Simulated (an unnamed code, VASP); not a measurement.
# Cu3N: VASP beside the unnamed code, part 2 of 2

Wanted: the spread between two codes on one cell, functional and k mesh. The cell is taken from a series of runs on this material, whose earlier steps may have relaxed, scaled, displaced or heated it; both programs get it as it stands.

VASP 6.6.1 and the unnamed code.

So far: The structure; VASP: relaxation of cell and atoms, PBEsol, pair 1.

### Step 3. The unnamed code: relaxation of cell and atoms, PBEsol, pair 1

Level of this step: the unnamed code beside VASP: Kohn-Sham DFT, plane waves, PBEsol (unnamed code).

The unnamed code runs on its PAW soft_1 files.

The same cell, functional, mesh and smearing now go to the unnamed code, which takes its cutoff from its data sets.

Contents of input.yaml:

```yaml
crystal:
  lattice:
    - [3.7648709667, 0.0, 0.0]
    - [0.0, 3.7648709667, 0.0]
    - [0.0, 0.0, 3.7648709667]
  atoms:
    - { symbol: Cu, position: [0.5, 0.0, 0.0] }
    - { symbol: Cu, position: [0.0, 0.5, 0.0] }
    - { symbol: Cu, position: [0.0, 0.0, 0.5] }
    - { symbol: "N", position: [0.0, 0.0, 0.0] }
kpoints:
  mp_grid: { grid: [12, 12, 12] }
hamiltonian:
  xc: pbesol
  pseudopotentials: { kind: paw, paw: { folder: soft_1 }, xc_functional: pbe }
scf:
  occupations: { method: methfessel_paxton, width: 0.2 }
output:
  forces: true
  stress: true
  eigenvalues: true
relax:
  adjacent_minimum: "off"
  f_tol: 0.001
  max_steps: 60
  cell: { stress_tol: 0.01 }
```

The run is started by

```bash
dft run input.yaml --threads 4 --pin off --max-ram 16384MiB --backend cpu --events-out ev --progress --plain --runs-dir out
```

Numbers of over 12 decimals in the logs are rounded to 6 here.

Log:

```text
Engine: dft, aarch64-unknown-linux-gnu
Pseudopotentials: kind: paw
Pseudopotential: Cu, paw, valence charge 19, recommended cutoff 420 eV (normal), soft_1/Cu.paw
Pseudopotential: N, paw, valence charge 5, recommended cutoff 420 eV (normal), soft_1/N.paw
Functional definition: PBEsol
  exchange = pbesol_x
  correlation = pbesol_c
Crystal: 4 atoms, lattice volume = 53.364 Å³
Basis set: ecut = 420 eV, 1021 PW (Γ), exchange–correlation on 54×54×54 points (8 copies of the dense FFT grid, shifted against one another)
Bands: 38, of which v1, the nominal top of the filled ones, is band 31 counted from 1 (30 counted from 0)
Symmetry: 48 space group operations
Space group: Pm-3m (ITA 221), of the structure as read, at distance tolerance 3.8e-5 Å
k-points: 84 of 1728
Non-local potential: Cu, projectors of the file, l = 0: 3, l = 1: 2, l = 2: 3, l = 3: 1
Non-local potential: N, projectors of the file, l = 0: 2, l = 1: 2, l = 2: 1
PAW form: soft (Blöchl's): semilocal exchange-correlation on the pseudo side does not see the compensation charge
PAW frozen core: Cu, regenerated for the run's functional, and the local potential with it (the file was generated under x = pbe(κ = 0.804, μ = 0.219515), c = pbe(β = 0.066725))
PAW frozen core: N, regenerated for the run's functional, and the local potential with it (the file was generated under x = pbe(κ = 0.804, μ = 0.219515), c = pbe(β = 0.066725))
PAW one-centre angular grid: Cu, 590 points (default); XC on 64 Gauss nodes
PAW one-centre angular grid: N, 110 points (default); XC on 64 Gauss nodes
Initial density: superposition of atomic densities (chi_scale 0.1, normalization cell, long waves kept (reshape's long-wave potential 0.01 eV rms))
Initial wavefunctions: pseudopotential atomic-orbital guess
Functional: x = pbesol(κ = 0.804, μ = 0.123457), c = pbesol(β = 0.046)
SCF iter   1: F=—  HF=-20145.506666 eV  |F-HF|=—  |Δ(HF+E_count)|=         —  Δρ=1.90e-1  dr2=1.16e1  ethr=3.10e-3  ⟨swp⟩=4.7  Hψ=10195  notcnv=0
preconditioner: auto → Resta (q_TF=auto, 2.797 Å⁻¹)  ε∞=12.6  [insulator: Δε(μ)=0.151 eV  Ē_g=9.207 eV  σ=0.200 eV  W_gap=0.51  n_scr=18 (ndim 8)  ℏωp=31.3 eV  f_vac=0.125  D(μ)=0.57/eV (n_scr^D=0)  ε∞_Penn≈12.6]
SCF iter   2: F=—  HF=-20144.980238 eV  |F-HF|=—  |Δ(HF+E_count)|=   5.26e-1  S|Δr|=    0.00e0  Δρ=9.77e-2  dr2=2.24e0  ethr=3.10e-3  ⟨swp⟩=2.7  Hψ=6983  notcnv=0  defer=131
SCF iter   3: F=—  HF=-20143.804474 eV  |F-HF|=—  |Δ(HF+E_count)|=    1.18e0  S|Δr|=    0.00e0  Δρ=3.93e-2  dr2=5.41e-1  ethr=3.10e-3  ⟨swp⟩=2.0  Hψ=6556  notcnv=0  defer=159
SCF iter   4: F=—  HF=-20143.685217 eV  |F-HF|=—  |Δ(HF+E_count)|=   1.19e-1  S|Δr|=    0.00e0  Δρ=9.49e-3  dr2=3.29e-2  ethr=8.73e-4  ⟨swp⟩=1.1  Hψ=3877  notcnv=0  defer=146
SCF iter   5: F=—  HF=-20143.686956 eV  |F-HF|=—  |Δ(HF+E_count)|=   1.74e-3  S|Δr|=    0.00e0  Δρ=4.47e-3  dr2=3.46e-3  ethr=5.31e-5  ⟨swp⟩=2.0  Hψ=4551  notcnv=0  defer=146
SCF iter   6: F=—  HF=-20143.689176 eV  |F-HF|=—  |Δ(HF+E_count)|=   2.22e-3  S|Δr|=    0.00e0  Δρ=7.75e-4  dr2=2.18e-4  ethr=5.58e-6  ⟨swp⟩=2.0  Hψ=4650  notcnv=0  defer=146
SCF iter   7: F=—  HF=-20143.689100 eV  |F-HF|=—  |Δ(HF+E_count)|=   7.59e-5  S|Δr|=    0.00e0  Δρ=1.62e-4  dr2=1.93e-5  ethr=3.51e-7  ⟨swp⟩=2.1  Hψ=4371  notcnv=0  defer=146
SCF iter   8: F=—  HF=-20143.689089 eV  |F-HF|=—  |Δ(HF+E_count)|=   1.16e-5  S|Δr|=    0.00e0  Δρ=4.15e-5  dr2=1.85e-6  ethr=3.11e-8  ⟨swp⟩=2.4  Hψ=4811  notcnv=0  defer=146
SCF iter   9: F=—  HF=-20143.689089 eV  |F-HF|=—  |Δ(HF+E_count)|=   2.32e-7  S|Δr|=    0.00e0  Δρ=1.86e-5  dr2=2.88e-7  ethr=2.99e-9  ⟨swp⟩=1.1  Hψ=3108  notcnv=0  defer=146
SCF iter  10: F=-20143.689089 eV  HF=-20143.689089 eV  |F-HF|=7.99e-9  |Δ(HF+E_count)|=   4.67e-8  S|Δr|=    0.00e0  Δρ=3.81e-6  dr2=8.25e-9  ethr=1.61e-10  ⟨swp⟩=8.9  Hψ=11118  notcnv=0
SCF 1 converged in 10 iterations: F = -20143.689089 eV  dr2 = 8.25e-9
  greatest PAW one-centre occupation: 1.000 electrons in one spin orbital (limit 2), on the Cu atom at site 1 (counted from 0), in its partial waves of l = 0
relax step   1: F+E_penalty+E_count = -20143.68908859 eV  Δ(F+E_penalty+E_count) = +0.000e0 eV  max|allowed force component| = 1.144e-28 eV/Å  Δτ_max = 0.0000 Å  P = +0.001 GPa  Ω = 53.364 Å³  (10 SCF iters, dr2 threshold 1.00e-7 eV, accepted)
Initial density: handed on by an earlier stage of this run
Initial wavefunctions: pseudopotential atomic-orbital guess (no wavefunctions were taken with the density)
iter 1 solved again at ethr=3.09e-8 eV; its pass at ethr=3.10e-3 eV (dr2=1.92e-5 eV) is discarded
SCF iter   1: F=—  HF=-20143.689088 eV  |F-HF|=—  |Δ(HF+E_count)|=         —  Δρ=4.10e-6  dr2=7.75e-9  ethr=3.09e-8  ⟨swp⟩=3.4  Hψ=18774  notcnv=0
preconditioner: auto → Kerker (q_TF=auto, 2.797 Å⁻¹)  [metal: Δε(μ)=0.018 eV  Ē_g=9.929 eV  σ=0.200 eV  W_gap=0.08  n_scr=18 (ndim 8)  ℏωp=31.3 eV  f_vac=0.114  D(μ)=0.17/eV (n_scr^D=0)]
SCF iter   2: F=—  HF=-20143.689089 eV  |F-HF|=—  |Δ(HF+E_count)|=   2.55e-7  S|Δr|=    0.00e0  Δρ=3.67e-6  dr2=7.60e-9  ethr=1.25e-11  ⟨swp⟩=2.9  Hψ=6390  notcnv=0
SCF iter   3: F=—  HF=-20143.689089 eV  |F-HF|=—  |Δ(HF+E_count)|=   2.82e-9  S|Δr|=    0.00e0  Δρ=2.63e-6  dr2=3.28e-9  ethr=1.23e-11  ⟨swp⟩=2.0  Hψ=4460  notcnv=0
SCF iter   4: F=—  HF=-20143.689089 eV  |F-HF|=—  |Δ(HF+E_count)|=   1.76e-9  S|Δr|=    0.00e0  Δρ=1.28e-6  dr2=1.30e-9  ethr=5.29e-12  ⟨swp⟩=2.0  Hψ=4552  notcnv=0
SCF iter   5: F=—  HF=-20143.689089 eV  |F-HF|=—  |Δ(HF+E_count)|=  5.60e-10  S|Δr|=    0.00e0  Δρ=7.91e-7  dr2=3.66e-10  ethr=2.09e-12  ⟨swp⟩=2.0  Hψ=4365  notcnv=0
SCF iter   6: F=—  HF=-20143.689089 eV  |F-HF|=—  |Δ(HF+E_count)|=  1.13e-10  S|Δr|=    0.00e0  Δρ=3.05e-7  dr2=5.45e-11  ethr=1.00e-12  ⟨swp⟩=2.0  Hψ=3489  notcnv=0
SCF iter   7: F=—  HF=-20143.689089 eV  |F-HF|=—  |Δ(HF+E_count)|=  1.09e-11  S|Δr|=    0.00e0  Δρ=1.45e-7  dr2=1.27e-11  ethr=1.00e-12  ⟨swp⟩=1.0  Hψ=3192  notcnv=0
SCF iter   8: F=—  HF=-20143.689089 eV  |F-HF|=—  |Δ(HF+E_count)|=  3.64e-12  S|Δr|=    0.00e0  Δρ=3.23e-8  dr2=8.14e-13  ethr=1.00e-12  ⟨swp⟩=3.9  Hψ=11441  notcnv=0
SCF iter   9: F=-20143.689089 eV  HF=-20143.689089 eV  |F-HF|=1.09e-11  |Δ(HF+E_count)|=  1.09e-11  S|Δr|=    0.00e0  Δρ=1.13e-8  dr2=4.42e-14  ethr=1.00e-12  ⟨swp⟩=4.0  Hψ=10192  notcnv=0
SCF 2 converged in 9 iterations: F = -20143.689089 eV  dr2 = 4.42e-14
  greatest PAW one-centre occupation: 1.000 electrons in one spin orbital (limit 2), on the Cu atom at site 2 (counted from 0), in its partial waves of l = 0
relax step   2: F+E_penalty+E_count = -20143.68908859 eV  Δ(F+E_penalty+E_count) = -1.077e-9 eV  max|allowed force component| = 1.273e-28 eV/Å  Δτ_max = 0.0000 Å  P = +0.001 GPa  Ω = 53.364 Å³  stress off target by 8.59e-4 GPa  SCF on the basis re-selected at this cell (its energy is not comparable with the rows above)  (9 SCF iters)
basis re-selected at this cell: Δ(F+E_penalty+E_count) = -1.077e-9 eV, ΔP = -0.000 GPa vs the last step (what re-selecting the basis moved, of the pressure what is left beyond the Pulay correction that the steps carried, after the strain that the cell walked since its last selection, with what the two solves' SCF thresholds leave and, on support functions, any second-order correction that the steps lacked; it is no m [...]
SCF converged after 9 iterations
Stability not checked: this state was not tested for a lower state beside it, because cold or Methfessel-Paxton smearing, or corrected tetrahedra, fill the levels in a way that the test cannot read (fill_not_monotonic; see scf.lower_state_search)
Free energy (F): -20143.689089 eV
Harris-Foulkes:  -20143.689089 eV  (|F-HF|=1.09e-11)
Internal energy: -20143.690067 eV  (E = F + TS)
E sigma→0 (E₀):  -20143.689333 eV
Entropy (-TS):   0.000979 eV (0.245 meV/atom)
Fermi energy:    11.427208 eV
Step filling:    the computed levels leave a gap of 0.0184 eV = 0.1 smearing widths at the electron count; against every level under it full and every level over it empty, smearing changes F+E_penalty+E_count by +0.164 meV and its σ→0 estimate by -0.081 meV
--- Per-component energies (eV) ---
  E_band       = -1381.553574
  E_kinetic    = 911.954369
  E_local      = -16612.395099  (includes V_loc(G=0)·N_el)
  E_nonlocal   = 2718.342220
  E_hartree    = 7092.209564
  E_xc         = -261.958392
  E_vxc        = -338.129653  (∫ρ·V_xc dr)
  E_paw        = -5463.041993  (= ΣΔE_a)
  E_vpaw       = -2245.747375  (= ΣTr[D̂ρ^β])
  E_aug_tail   = 0.002838  (compensation charges beyond the density's cutoff)
  E_ewald      = -8529.450283
  E_core_change = 0.646707  (= ΣΔE_core)
  E_smearing   = 0.000979  (= −TS)
  E_closure    = 0.000000  (closes the sum)
  Σ components = -20143.689089   (vs F -20143.689089, Δ=0.00e0)
--- Forces (eV/Å), atoms counted from 1 ---
  atom   1  Cu     0.00000000    -0.00000000     0.00000000
  atom   2  Cu     0.00000000     0.00000000     0.00000000
  atom   3  Cu     0.00000000     0.00000000     0.00000000
  atom   4  N     -0.00000000    -0.00000000    -0.00000000
  max |Σ_I F_I| component: 4.50e-28 eV/Å
--- Stress (GPa, compression-positive) ---
        0.000859       0.000000       0.000000
        0.000000       0.000859       0.000000
        0.000000       0.000000       0.000859
  P = ⅓ Tr σ = 0.0009 GPa (0.009 kbar)
--- Band table (eV; the first three rows and the last of 84) ---
  k-point 0: bands = [... 27 lower, 9.5036, 9.5036, 9.5036, 9.5631, 12.5055, 16.7843, 16.7843, 18.0039, ... 3 higher]
  k-point 1: bands = [... 27 lower, 9.5036, 9.5233, 9.5233, 9.5445, 12.5872, 16.3468, 16.8264, 18.0392, ... 3 higher]
  k-point 2: bands = [... 27 lower, 9.4897, 9.5037, 9.5829, 9.5829, 12.7913, 15.6782, 16.9555, 18.1387, ... 3 higher]
  k-point 83: bands = [... 27 lower, 9.4668, 11.4131, 11.4131, 11.4131, 12.0154, 12.0154, 12.0154, 17.4740, ... 3 higher]
--- Relaxed structure (1 steps of the walk, 1 accepted, 1 SCFs on fresh bases) ---
  F+E_penalty+E_count = -20143.68908859 eV   max|allowed force component| = 1.273e-28 eV/Å   (the final SCF, on the basis selected at the relaxed cell)
  cell:  # Å, volume = 53.3642 Å³
    - [3.7648709667, 0.0, 0.0]
    - [0.0, 3.7648709667, 0.0]
    - [0.0, 0.0, 3.7648709667]
  atoms:
    - { symbol: Cu, position: [0.500000, 0.0, 0.0] }
    - { symbol: Cu, position: [0.0, 0.500000, 0.0] }
    - { symbol: Cu, position: [0.0, 0.0, 0.500000] }
    - { symbol: N, position: [0.0, 0.0, 0.0] }
```

Wall time 7.9 s (4 threads of Arm Neoverse V1, shared host); peak memory 0.44 GiB.

Reading the cycles: dr2 is the Hartree energy of the density residual (eV), the measure of convergence; HF is the Harris–Foulkes estimate of the energy, which meets the free energy F at convergence.

### Step 4. Comparison

Known differences besides the potentials themselves: the data sets hold 62 valence electrons in the unnamed code (on its PAW soft_1 files) and 38 in VASP; the cutoff is 420 eV in the unnamed code and 600 eV in VASP; the unnamed code makes its cores anew for this functional, VASP keeps those of its PBE data sets; the unnamed code adds a Pulay correction to the stress that steers its cell, VASP none. Total energies have different zeros and are not compared.

Both answers:

```tsv
quantity	unnamed code	VASP	difference
volume (Å³)	53.36	53.61	-0.46 %
edge a after relaxation, in the typed setting (Å)	3.765	3.771	-0.15 %
```

Our record labels this cell a metal in the unnamed code alone; each run is judged by its own test, so with a small gap or wide smearing the label says little about the levels.

### Step 5. The unnamed code: relaxation of cell and atoms, PBEsol, pair 2

The relaxed volume is the usual yardstick between codes: in a stiff, nearly cubic crystal its relative difference is about their pressure difference at one cell divided by the bulk modulus.

The cell is taken from a series of runs on this material, whose earlier steps may have relaxed, scaled, displaced or heated it; both programs get it as it stands.

input.yaml, the sections that differ from step 3:

```yaml
crystal:
  lattice:
    - [3.7661460294, 0.0, 0.0]
    - [0.0, 3.7661460294, 0.0]
    - [0.0, 0.0, 3.7661460294]
  atoms:
    - { symbol: Cu, position: [0.5, 0.0, 0.0] }
    - { symbol: Cu, position: [0.0, 0.5, 0.0] }
    - { symbol: Cu, position: [0.0, 0.0, 0.5] }
    - { symbol: "N", position: [0.0, 0.0, 0.0] }
scf:
  occupations: { method: gaussian, width: 0.1 }
relax:
  adjacent_minimum: "off"
  f_tol: 0.005
  max_steps: 80
  cell: { stress_tol: 0.05 }
# kpoints, hamiltonian, output: as in step 3
```

Log:

```text
[...]
Crystal: 4 atoms, lattice volume = 53.418 Å³
Basis set: ecut = 420 eV, 1021 PW (Γ), exchange–correlation on 54×54×54 points (8 copies of the dense FFT grid, shifted against one another)
Bands: 38, of which v1, the nominal top of the filled ones, is band 31 counted from 1 (30 counted from 0)
Symmetry: 48 space group operations
[...]
k-points: 84 of 1728
[...]
--- Relaxed structure (3 steps of the walk, 3 accepted, 1 SCFs on fresh bases) ---
[...]
cell:  # Å, volume = 53.3642 Å³
    - [3.764871, 0, 0]
    - [0, 3.764871, 0]
    - [0, 0, 3.764871]
  atoms:
    - { symbol: Cu, position: [0.500000, 0, 0] }
    - { symbol: Cu, position: [0, 0.500000, 0] }
    - { symbol: Cu, position: [0, 0, 0.500000] }
    - { symbol: N, position: [0, 0, 0] }
[key lines of the parts left out:]
SCF converged after 6 iterations
Free energy (F): -20143.689726 eV
Fermi energy:    11.440649 eV
P = ⅓ Tr σ = 0.0002 GPa (0.002 kbar)
```

It took 12 s on 4 threads of Arm Neoverse V1, shared host; peak memory 0.45 GiB.

### Step 6. VASP: relaxation of cell and atoms, PBEsol, pair 2

The same cell, functional, mesh and smearing now go to VASP, with its own data sets.

Contents of INCAR:

```
SYSTEM = Cu3N
PREC = Accurate
ENCUT = 600
EDIFF = 1E-07
NELM = 120
ISMEAR = 0
SIGMA = 0.1
LREAL = .FALSE.
ALGO = Normal
GGA = PS
NBANDS = 25
LASPH = .TRUE.
LORBIT = 11
LWAVE = .FALSE.
LCHARG = .FALSE.
ISIF = 3
IBRION = 2
NSW = 80
EDIFFG = -0.005
GGA_COMPAT = .FALSE.
NELMIN = 4
KPAR = 2
```

Contents of POSCAR:

```
Cu3N
1.0
    3.7661460000      0.0000000000      0.0000000000
    0.0000000000      3.7661460000      0.0000000000
    0.0000000000      0.0000000000      3.7661460000
Cu N
3 1
Direct
    0.5000000000      0.0000000000      0.0000000000
    0.0000000000      0.5000000000      0.0000000000
    0.0000000000      0.0000000000      0.5000000000
    0.0000000000      0.0000000000      0.0000000000
```

Contents of KPOINTS:

```
Automatic mesh
0
Gamma
12 12 12
0 0 0
```

The projector-augmented-wave data sets are Cu and N (PBE family, release 64).

The run is started by

```bash
mpirun -np 2 vasp_std
```

Log:

```text
[banner, memory and clock lines left out]
running    2 mpi-ranks, on    1 nodes
[...]
[... a notice as in an earlier step ...]

 LDA part: xc-table for (Slater+PW92), standard interpolation
 POSCAR, INCAR and KPOINTS ok, starting setup
[...]
entering main loop
       N       E                     dE             d eps       ncg     rms          rms(c)
DAV:   1     0.302323536011E+03    0.30232E+03   -0.19196E+04  4232   0.271E+03
DAV:   2     0.112530483592E+02   -0.29107E+03   -0.28020E+03  4204   0.407E+02
DAV:   3    -0.240439847450E+02   -0.35297E+02   -0.33918E+02  5834   0.174E+02
DAV:   4    -0.253971212477E+02   -0.13531E+01   -0.13393E+01  6099   0.359E+01
[...]
DAV:  14    -0.204412624210E+02    0.21749E-06   -0.25571E-06  5701   0.151E-02    0.279E-03
DAV:  15    -0.204412622093E+02    0.21176E-06   -0.88325E-07  5564   0.179E-02    0.133E-03
DAV:  16    -0.204412622347E+02   -0.25413E-07   -0.50301E-08  2412   0.420E-03
   1 F= -.20441262E+02 E0= -.20440865E+02  d E =-.204413E+02
[...]
DAV:   8    -0.204414467033E+02   -0.40597E-06   -0.13959E-07  3579   0.646E-03    0.589E-04
DAV:   9    -0.204414467439E+02   -0.40624E-07   -0.42437E-08  2184   0.465E-03
   2 F= -.20441447E+02 E0= -.20441090E+02  d E =-.184509E-03
 trial-energy change:   -0.000185  1 .order   -0.000174   -0.000852    0.000505
 step:   0.6390(harm=  0.6279)  dis= 0.00000  next Energy=   -20.441537 (dE=-0.275E-03)
[...]
N       E                     dE             d eps       ncg     rms          rms(c)
DAV:   1    -0.204446433136E+02   -0.31966E-02   -0.44392E-02  4390   0.436E+00    0.454E-01
DAV:   2    -0.204429284026E+02    0.17149E-02   -0.28541E-02  4570   0.391E+00    0.216E-01
DAV:   3    -0.204416249595E+02    0.13034E-02   -0.56634E-03  4536   0.188E+00    0.698E-02
DAV:   4    -0.204415632312E+02    0.61728E-04   -0.98741E-05  6138   0.141E-01    0.374E-02
DAV:   5    -0.204415383997E+02    0.24832E-04   -0.25696E-05  6953   0.131E-01    0.724E-03
DAV:   6    -0.204415371491E+02    0.12506E-05   -0.78010E-06  6316   0.434E-02    0.128E-03
DAV:   7    -0.204415371007E+02    0.48367E-07   -0.62859E-07  4154   0.666E-03
   3 F= -.20441537E+02 E0= -.20441166E+02  d E =-.274866E-03
[...]
reached required accuracy - stopping structural energy minimisation
```

OUTCAR, selected parts (step 6):

```text
  Total       -0.0046720     -0.0046720     -0.0046720      0.0000000     -0.0000000      0.0000000
  in kB       -0.1396304     -0.1396304     -0.1396304      0.0000000     -0.0000000      0.0000000
  external PRESSURE =      -0.1396304 kB  Pullay stress =       0.0000000 kB

 POSITION                                       TOTAL-FORCE (eV/Angst)
 -----------------------------------------------------------------------------------
      1.88530      0.00000      0.00000         0.000000      0.000000      0.000000
     -0.00000      1.88530     -0.00000        -0.000000     -0.000000      0.000000
      0.00000      0.00000      1.88530         0.000000     -0.000000      0.000000
      0.00000      0.00000      0.00000         0.000000     -0.000000      0.000000
 -----------------------------------------------------------------------------------
    total drift:                                0.000000      0.000000      0.000000

  FREE ENERGIE OF THE ION-ELECTRON SYSTEM (eV)
  ---------------------------------------------------
  free  energy   TOTEN  =       -20.4415371007 eV

  energy  without entropy=      -20.4407951297  energy(sigma->0) =      -20.44116612

[... 2 parts as in an earlier step ...]

[... 2 further parts left out ...]
[key lines of the parts left out:]
E-fermi :   5.1743
```

### Step 7. Comparison

What differs besides the data sets and the points named for the pairs above, as far as they apply: the data sets hold 62 valence electrons in the unnamed code (on its PAW soft_1 files) and 38 in VASP. Total energies have different zeros and are not compared.

Compared:

```tsv
quantity	unnamed code	VASP	difference
volume (Å³)	53.36	53.61	-0.46 %
edge a after relaxation, in the typed setting (Å)	3.765	3.771	-0.15 %
```

Our record labels this cell a metal in the unnamed code alone; each run is judged by its own test, so with a small gap or wide smearing the label says little about the levels.

### Step 8. Outcome

* difference in volume (relaxation of cell and atoms, PBEsol, pair 1): -0.46 %
* difference in volume (relaxation of cell and atoms, PBEsol, pair 2): -0.46 %

What this shows: The difference in volume is -0.46 % (relaxation of cell and atoms, PBEsol, pair 1), within the 1.2 % picked in this series as the mark of a large difference, as far as the stopping tolerances let one tell. The data sets hold unlike numbers of valence electrons (62 in the unnamed code and 38 in VASP), so part of the differences may come from the potentials. 4 further pairs of this series are not shown here. How closely two codes agree says nothing of how well the functional describes the real material.

[Lines on the potential files, build, host, timing and source positions are cut from VASP's logs without a mark.]

[Logs are printed without paths, hosts, clocks, repeated set-up lines and the standing remarks that a program may print on its own settings, such as how far it seeks lower states.]

[Hosts, paths, dates, database ids (printed as entryN), source tags and the programs' standing remarks are cut or masked in the printed files.]

[VASP runs that did not converge can be left out without a line of their own.]
